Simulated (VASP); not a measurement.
# YAu (Pm-3m) in VASP: further runs, part 3 of 3

VASP 6.6.1.

## (5) Single point, r2SCAN

This run uses another cell than the first one, of 24.45 Å³/atom.

The input, POSCAR:

```
YAu
1.0
    3.6566310300      0.0000000000      0.0000000000
    0.0000000000      3.6566310300      0.0000000000
    0.0000000000      0.0000000000      3.6566310300
Y Au
1 1
Direct
    0.5000000000      0.5000000000      0.5000000000
    0.0000000000      0.0000000000      0.0000000000
```

The input, INCAR.step1:

```
SYSTEM = YAu
PREC = Accurate
ENCUT = 520
ISMEAR = -1
SIGMA = 0.1
LREAL = .FALSE.
LASPH = .TRUE.
NELM = 60
NBANDS = 18
GGA = PE
ALGO = Normal
EDIFF = 1E-4
LWAVE = .TRUE.
LCHARG = .FALSE.
```

The input, INCAR.step2:

```
SYSTEM = YAu
PREC = Accurate
ENCUT = 520
EDIFF = 1E-6
ISMEAR = -1
SIGMA = 0.1
LREAL = .FALSE.
LASPH = .TRUE.
NELM = 60
ALGO = Normal
ISIF = 2
LWAVE = .FALSE.
LCHARG = .TRUE.
METAGGA = R2SCAN
LMIXTAU = .TRUE.
LELF = .TRUE.
LVHAR = .TRUE.
NBANDS = 18
ISTART = 1
```

The input, KPOINTS:

```
regular mesh
0
G
  9 9 9
  0 0 0
```

Potentials or basis: VASP PAW PBE potentials, release 64 (Y_sv, Au).

On the command line:

```
$ cat potpaw_PBE.64/Y_sv/POTCAR potpaw_PBE.64/Au/POTCAR > POTCAR
$ cp INCAR.step1 INCAR
$ mpirun -np 1 vasp_std > vasp.out
$ cp INCAR.step2 INCAR
$ mpirun -np 1 vasp_std > vasp.out
```

OUTCAR:

```text
SYSTEM = YAu
   PREC = Accurate
   ENCUT = 520
   EDIFF = 1E-6
   ISMEAR = -1
   LREAL = .FALSE.
   LASPH = .TRUE.
   NELM = 60
   ISIF = 2
   METAGGA = R2SCAN
   ISTART = 1

 ion  position               nearest neighbor table
   1  0.500  0.500  0.500-   2 3.17   2 3.17   2 3.17   2 3.17   2 3.17   2 3.17   2 3.17   2 3.17

   2  0.000  0.000  0.000-   1 3.17   1 3.17   1 3.17   1 3.17   1 3.17   1 3.17   1 3.17   1 3.17

  LATTYP: Found a simple cubic cell.
 ALAT       =     3.6566310300

  Lattice vectors:

 A1 = (   3.6566310300,   0.0000000000,   0.0000000000)
 A2 = (   0.0000000000,   3.6566310300,   0.0000000000)
 A3 = (   0.0000000000,   0.0000000000,   3.6566310300)

Analysis of symmetry for initial positions (statically):
=====================================================================
 Subroutine PRICEL returns:
 Original cell was already a primitive cell.

 Routine SETGRP: Setting up the symmetry group for a
 simple cubic supercell.

 Subroutine GETGRP returns: Found 48 space group operations
 (whereof 48 operations were pure point group operations)
 out of a pool of 48 trial point group operations.

The static configuration has the point symmetry O_h .

Analysis of symmetry for dynamics (positions and initial velocities):
=====================================================================
 Subroutine PRICEL returns:
 Original cell was already a primitive cell.

 Routine SETGRP: Setting up the symmetry group for a
 simple cubic supercell.

 Subroutine GETGRP returns: Found 48 space group operations
 (whereof 48 operations were pure point group operations)
 out of a pool of 48 trial point group operations.

The dynamic configuration has the point symmetry O_h .

[... 110 lines left out ...]
   NUPDOWN=      -1.0000    fix difference up-down
   EMIN   =  10.00;   EMAX   =-10.00  energy-range for DOS
   EFERMI =   0.00;   METHOD = LEGACY
   ISMEAR =    -1;   SIGMA  =   0.10  broadening in eV -4-tet -1-fermi 0-gaus
   EFERMI_NEDOS =   21; number of points for ismear=-14 and -15
   IALGO  =     38    algorithm
   IMIX   =      4    mixing-type and parameters
     AMIX     =   0.40;   BMIX     =  1.00
     AMIX_MAG =   1.60;   BMIX_MAG =  1.00
  volume/ion in A,a.u.               =      24.45       164.97
  Fermi-wavevector in a.u.,A,eV,Ry     =   1.254492  2.370646 21.412173  1.573750
  Thomas-Fermi vector in A             =   2.388294
   LORBIT       =      0    0 simple, 1 ext, 2 COOP (PROOUT), +10 PAW based schemes
   METAGGA = R2SCAN    functional components
   LHFCALC =     F    Hartree Fock is set to
   AEXX    =    0.0000 exact exchange contribution
   IVDW    =     0    specifies the selected vdW correction
   LEPSILON=     F    determine dielectric tensor
   LRPA    =     F    only Hartree local field effects (RPA)
 non-spin polarized calculation
  energy-cutoff  :      520.00
  volume of cell :       48.89
 maximum number of plane-waves:      1357
 NGX is ok and might be reduce to    28
   NGX = 13   NGY = 13   NGZ = 13

 number of electron      22.0000000 magnetization

 Free energy of the ion-electron system (eV)
  ---------------------------------------------------
  ext. energy  EPLUGINS =         0.00000000
  ---------------------------------------------------
  free energy    TOTEN  =       -72.73777989 eV

  energy without entropy =      -72.69947529  energy(sigma->0) =      -72.71862759

 E-fermi :   5.6123     XC(G=0): -11.4328

 val. band max:        5.5755244789   @ k =   0.4444   0.3333   0.2222
 cond. band min:       5.6638840022   @ k =   0.3333   0.3333   0.2222
 fundamental gap:      0.0883595233
 Fermi energy:         5.6123059786

 k-point     1 :       0.0000    0.0000    0.0000
  band No.  band energies     occupation
      1     -39.2358      2.00000
      2     -18.4213      2.00000
      3     -18.4213      2.00000
      4     -18.4213      2.00000
      5      -1.9191      2.00000
      6       0.0603      2.00000
[... 481 lines left out ...]
      5       0.0880      2.00000
      6       0.2477      2.00000
[... 10 lines left out ...]
     17      12.0237      0.00000
     18      14.0881      0.00000

 [... further k-points ...]

------------------------ aborting loop because EDIFF is reached ----------------------------------------

  FORCE on cell =-STRESS in cart. coord.  units (eV):
  Direction    XX          YY          ZZ          XY          YZ          ZX
  --------------------------------------------------------------------------------------
  -------------------------------------------------------------------------------------
  Total       -1.4851896     -1.4851896     -1.4851896     -0.0000000      0.0000000     -0.0000000
  in kB      -48.6686235    -48.6686235    -48.6686235     -0.0000000      0.0000000     -0.0000000
  external PRESSURE =     -48.6686235 kB  Pullay stress =       0.0000000 kB

 VOLUME and BASIS-vectors are now :
 -----------------------------------------------------------------------------
  energy-cutoff  :      520.00
  volume of cell :       48.89
      direct lattice vectors                 reciprocal lattice vectors
     3.656631030  0.000000000  0.000000000     0.273475774  0.000000000  0.000000000
     0.000000000  3.656631030  0.000000000     0.000000000  0.273475774  0.000000000
     0.000000000  0.000000000  3.656631030     0.000000000  0.000000000  0.273475774

 POSITION                                       TOTAL-FORCE (eV/Angst)
 -----------------------------------------------------------------------------------
      1.82832      1.82832      1.82832         0.000000      0.000000      0.000000
      0.00000      0.00000      0.00000         0.000000      0.000000      0.000000
 -----------------------------------------------------------------------------------
    total drift:                               -0.000000      0.000000      0.000000

  FREE ENERGIE OF THE ION-ELECTRON SYSTEM (eV)
  ---------------------------------------------------
  free  energy   TOTEN  =       -72.7377798873 eV

  energy  without entropy=      -72.6994752932  energy(sigma->0) =      -72.71862759
```

OSZICAR.step1:

```text
N       E                     dE             d eps       ncg     rms          rms(c)
DAV:   1     0.100520118505E+03    0.10052E+03   -0.11160E+04  1284   0.116E+03
DAV:   2    -0.766344323251E+01   -0.10818E+03   -0.10495E+03  1580   0.260E+02
DAV:   3    -0.120590781908E+02   -0.43956E+01   -0.43346E+01  1782   0.392E+01
DAV:   4    -0.121968991681E+02   -0.13782E+00   -0.13733E+00  1646   0.561E+00
DAV:   5    -0.121993138945E+02   -0.24147E-02   -0.24142E-02  1564   0.653E-01    0.290E+01
DAV:   6    -0.115496028640E+02    0.64971E+00   -0.15720E+00  1330   0.912E+00    0.162E+01
DAV:   7    -0.114120068004E+02    0.13760E+00   -0.46193E-01  1414   0.383E+00    0.624E+00
DAV:   8    -0.114141713505E+02   -0.21646E-02   -0.10394E-01  1566   0.220E+00    0.110E+00
DAV:   9    -0.114085136294E+02    0.56577E-02   -0.33815E-02  1324   0.123E+00    0.351E-01
DAV:  10    -0.114082669738E+02    0.24666E-03   -0.15230E-03  1346   0.251E-01    0.695E-02
DAV:  11    -0.114082907592E+02   -0.23785E-04   -0.62045E-05   884   0.628E-02
   1 F= -.11408291E+02 E0= -.11387190E+02  d E =-.422019E-01
```

It took 47 s on 1 thread of Intel Xeon 6975P-C (Granite Rapids), shared host; peak memory 0.2 GiB.

What came out:

- Free energy: -72.7378 eV
- Pressure: -4.9 GPa
- Band gap on the k mesh: zero (bands 11 and 12 overlap by 2.52 eV)

Caveat: the cell stands under tension; the PAW data sets were made with another functional, which shifts forces and pressure a little; spin-orbit coupling is left out, which moves the levels of the heavy elements.

## (6) Summary

```csv
cell,gap on the mesh (eV),pressure (GPa)
"a = 3.586 Å, 2 atoms",none,0.0
"a = 3.610 Å, 2 atoms",none,-1.8
"a = 3.633 Å, 2 atoms",none,-3.4
"a = 3.657 Å, 2 atoms",none,-4.9
```

Alike in all rows: task single point; level r2SCAN; potentials or basis VASP PAW PBE potentials, release 64 (Y_sv, Au); no spin polarisation; k mesh 9 × 9 × 9; cutoff (eV) 520; smearing fermi-dirac 0.1 eV.

Caveats: the PAW data sets were made with another functional, which shifts forces and pressure a little; spin-orbit coupling is left out, which moves the levels of the heavy elements; the cell stands under tension (at least some runs).

Total energies depend on the potentials used, so only differences within one code and one set of settings carry meaning.

The gap in the log of VASP goes by the Fermi energy; the results here count the filled bands.